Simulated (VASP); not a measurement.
# Shielding tensors and field gradients of CaBr2, part 3 of 3

What are the shielding tensors of CaBr2? The cell has space group Pnnm. The start is a cell from a database of measured crystal structures.

VASP 6.6.1, plane waves and PAW; the level of theory is named at each step.

So far. Step 2 (Ground state): The cell has a gap of 4.29 eV on this mesh. Spin-orbit coupling is left out, which can shift or reorder these edges. Forces of up to 0.11 eV/Å remain in these settings, with PBE data sets under LDA.

The database entry behind the starting cell differs from later determinations by our own check (inner coordinates taken from another compound), so it need not match the best structure at ambient conditions.

## 3. Shielding tensors (continued)

Level of this step: chemical shifts by linear response (GIPAW), LDA; plane waves and PAW (Br, Ca_sv) (VASP).

Parts of OUTCAR (step 3):

```text
 Found     36 irreducible k-points:

   k-points           NKPTS =     36   k-points in BZ     NKDIM =     36   number of bands    NBANDS=     30

   dimension x,y,z NGX =    42 NGY =   48 NGZ =   28
   dimension x,y,z NGXF=    84 NGYF=   96 NGZF=   56

   ENCUT  =  380.0 eV  27.93 Ry    5.28 a.u.  10.46 10.92  6.90*2*pi/ulx,y,z

   NELECT =      48.0000    total number of electrons

  Total       -2.1866849     -2.1346186     -2.6575461      0.0000000      0.0000000      0.0000000
  in kB      -17.8359893    -17.4113030    -21.6766317      0.0000000      0.0000000      0.0000000
  external PRESSURE =     -18.9746413 kB  Pullay stress =       0.0000000 kB

  energy-cutoff  :      380.00
  volume of cell :      196.43
      direct lattice vectors                 reciprocal lattice vectors
     6.584000000  0.000000000  0.000000000     0.151883354  0.000000000  0.000000000
     0.000000000  6.871000000  0.000000000     0.000000000  0.145539223  0.000000000
     0.000000000  0.000000000  4.342000000     0.000000000  0.000000000  0.230308614

 POSITION                                       TOTAL-FORCE (eV/Angst)
 -----------------------------------------------------------------------------------
      1.48140      5.66858      2.17100        -0.083514      0.074084      0.000000
      5.10260      1.20242      2.17100         0.083514     -0.074084      0.000000
      4.77340      4.63792      0.00000        -0.083514     -0.074084      0.000000
      1.81060      2.23308      0.00000         0.083514      0.074084      0.000000
      3.29200      3.43550      2.17100         0.000000      0.000000      0.000000
      0.00000      0.00000      0.00000         0.000000      0.000000      0.000000
 -----------------------------------------------------------------------------------
    total drift:                               -0.000000     -0.000000     -0.000000

 Electric field gradients after diagonalization (V/A^2)
 (convention: |V_zz| > |V_xx| > |V_yy|)
----------------------------------------------------------------------
 ion       V_xx      V_yy      V_zz     asymmetry (V_yy - V_xx)/ V_zz
----------------------------------------------------------------------
   1      84.585    28.570  -113.155       0.495
   2      84.585    28.570  -113.155       0.495
   3      84.585    28.570  -113.155       0.495
   4      84.585    28.570  -113.155       0.495
   5      -4.341    -0.181     4.522       0.920
   6      -4.341    -0.181     4.522       0.920
----------------------------------------------------------------------

  ORBITAL MAGNETIC SUSCEPTIBILITY, excluding core contribution
 -------------------------------------------------------------
  Approximate magnetic susceptibility, pGv (10^-6 cm^3/mole)
     1       -112.918666         -0.000000          0.000000
     2          0.000000       -113.513272          0.000000
     3          0.000000          0.000000       -111.267385
 -------------------------------------------------------------
  Approximate magnetic susceptibility, vGv (10^-6 cm^3/mole)
     1       -101.990923          0.000000          0.000000
     2          0.000000       -103.787731          0.000000
     3          0.000000          0.000000        -99.984463

  CSA tensor (J. Mason, Solid State Nucl. Magn. Reson. 2, 285 (1993))
  for chemical shielding  (including the isotropic core contribution)

  BDIR labels direction of applied magnetic field (i.e. B0)
  For BDIR==1, B0 along x-axis, etc.
  Induced field listed along cartesian directions for each BDIR
 ------------------------------------------------------------------------------------------
                 EXCLUDING G=0 CONTRIBUTION              INCLUDING G=0 CONTRIBUTION
 ------------------------------------------------------------------------------------------
  ion  BDIR            X           Y           Z                X           Y           Z
          (   iso_shield        span        skew ) (   iso_shield        span        skew )
 ------------------------------------------------------------------------------------------
    1     1    2120.2669   -218.9293      0.0000        2130.0858   -218.9293      0.0000
          2    -215.1328   2117.8703     -0.0000        -215.1328   2127.7313     -0.0000
          3       0.0000      0.0000   2097.3101           0.0000      0.0000   2107.0121
          (    2111.8158    434.0687      0.1003 ) (    2121.6097    434.0685      0.1009 )

    2     1    2120.2669   -218.9293      0.0000        2130.0858   -218.9293      0.0000
          2    -215.1328   2117.8703      0.0000        -215.1328   2127.7313      0.0000
          3       0.0000      0.0000   2097.3101           0.0000      0.0000   2107.0121
          (    2111.8158    434.0687      0.1003 ) (    2121.6097    434.0685      0.1009 )

    3     1    2120.2669    218.9293      0.0000        2130.0858    218.9293      0.0000
          2     215.1328   2117.8703      0.0000         215.1328   2127.7313      0.0000
          3       0.0000     -0.0000   2097.3101           0.0000     -0.0000   2107.0121
          (    2111.8158    434.0687      0.1003 ) (    2121.6097    434.0685      0.1009 )

    4     1    2120.2669    218.9293      0.0000        2130.0858    218.9293      0.0000
          2     215.1328   2117.8703      0.0000         215.1328   2127.7313      0.0000
          3       0.0000     -0.0000   2097.3101           0.0000     -0.0000   2107.0121
          (    2111.8158    434.0687      0.1003 ) (    2121.6097    434.0685      0.1009 )

    5     1     939.7479    -21.0069      0.0000         949.5668    -21.0069      0.0000
          2     -17.4756    946.1937      0.0000         -17.4756    956.0548      0.0000
          3       0.0000      0.0000    955.4623           0.0000      0.0000    965.1642
          (     947.1346     39.0186     -0.6403 ) (     956.9286     39.0256     -0.6331 )

    6     1     939.7479     21.0069      0.0000         949.5668     21.0069      0.0000
          2      17.4756    946.1937      0.0000          17.4756    956.0548      0.0000
          3       0.0000      0.0000    955.4623           0.0000      0.0000    965.1642
          (     947.1346     39.0186     -0.6403 ) (     956.9286     39.0256     -0.6331 )
 ------------------------------------------------------------------------------------------

[... 4 parts as in an earlier step ...]

[... 2 further parts left out ...]
```

The atoms bear forces, and field gradients depend strongly on their positions.

Numbers from this step:

| Quantity | Value |
| --- | --- |
| free energy (TOTEN) | -25.16 eV |
| Fermi energy | -0.4085 eV |
| pressure | -1.897 GPa |
| gap on the k-mesh | 4.297 eV |
| least direct gap on the k-mesh | 4.297 eV |

Valence and core; the G = 0 term is that of a spherical sample. NMR shielding, by row:

```tsv
atom	isotropic shielding (ppm)	span (ppm)	skew	isotropic shielding without the G = 0 term (ppm)
Br1	2122	434.1	0.1009	2112
Br2	2122	434.1	0.1009	2112
Br3	2122	434.1	0.1009	2112
Br4	2122	434.1	0.1009	2112
Ca5	956.9	39.03	-0.6331	947.1
Ca6	956.9	39.03	-0.6331	947.1
```

Ordered as |Vzz| ≥ |Vxx| ≥ |Vyy|, the program's way. Electric field gradients, by row:

```tsv
atom	Vxx (V/Å²)	Vyy (V/Å²)	Vzz (V/Å²)	asymmetry
Br1	84.58	28.57	-113.2	0.495
Br2	84.58	28.57	-113.2	0.495
Br3	84.58	28.57	-113.2	0.495
Br4	84.58	28.57	-113.2	0.495
Ca5	-4.341	-0.181	4.522	0.92
Ca6	-4.341	-0.181	4.522	0.92
```

## 4. Summary of results

* Br, isotropic shielding: 2121.6 ppm
* Ca, isotropic shielding: 956.9 ppm

What this shows: At LDA the isotropic shieldings are Br 2121.6 ppm; Ca 956.9 ppm. The widest tensor is that of Br1, with a span (largest less smallest principal value) of 434 ppm. The largest field gradient is Vzz = -113 V/Å² at Br1. Shifts were not obtained, since a shift is the shielding of a reference compound, computed alike, less these values. The G = 0 term is the part set by the sample's shape, taken here for a sphere. Spin-orbit effects on the shifts of and near heavy atoms are left out. Semilocal functionals put the empty Ca 3d states too low, a known bias of shieldings near Ca. No finer mesh was run, so convergence in it isn't shown. VASP's guide advises NLSPLINE for shieldings, which this input doesn't set; the effect wasn't tested. The cell has space group Pnnm. The atoms weren't relaxed and carry forces of up to 0.11 eV/Å at LDA in the first shielding run, so the numbers belong to the given coordinates, and a relaxation would change them.

What the underlying runs cost (VASP, LDA, CaBr2, 6 atoms), all on 4 MPI ranks of AMD EPYC 7R43 (Zen 3), shared host:

| run | k-mesh | cutoff | wall time |
| --- | --- | --- | --- |
| SCF | 3×3×5 | 400 eV | 16 s |
| NMR shieldings and field gradients | 4×4×6 | 380 eV | 19 min |

[Lines on the potential files, build, host, timing and source positions are cut from VASP's logs without a mark.]

[Logs are printed without paths, hosts, clocks, repeated set-up lines and the standing remarks that a program may print on its own settings, such as how far it seeks lower states.]

[Hosts, paths, dates, database ids (printed as entryN), source tags and the programs' standing remarks are cut or masked in the printed files.]
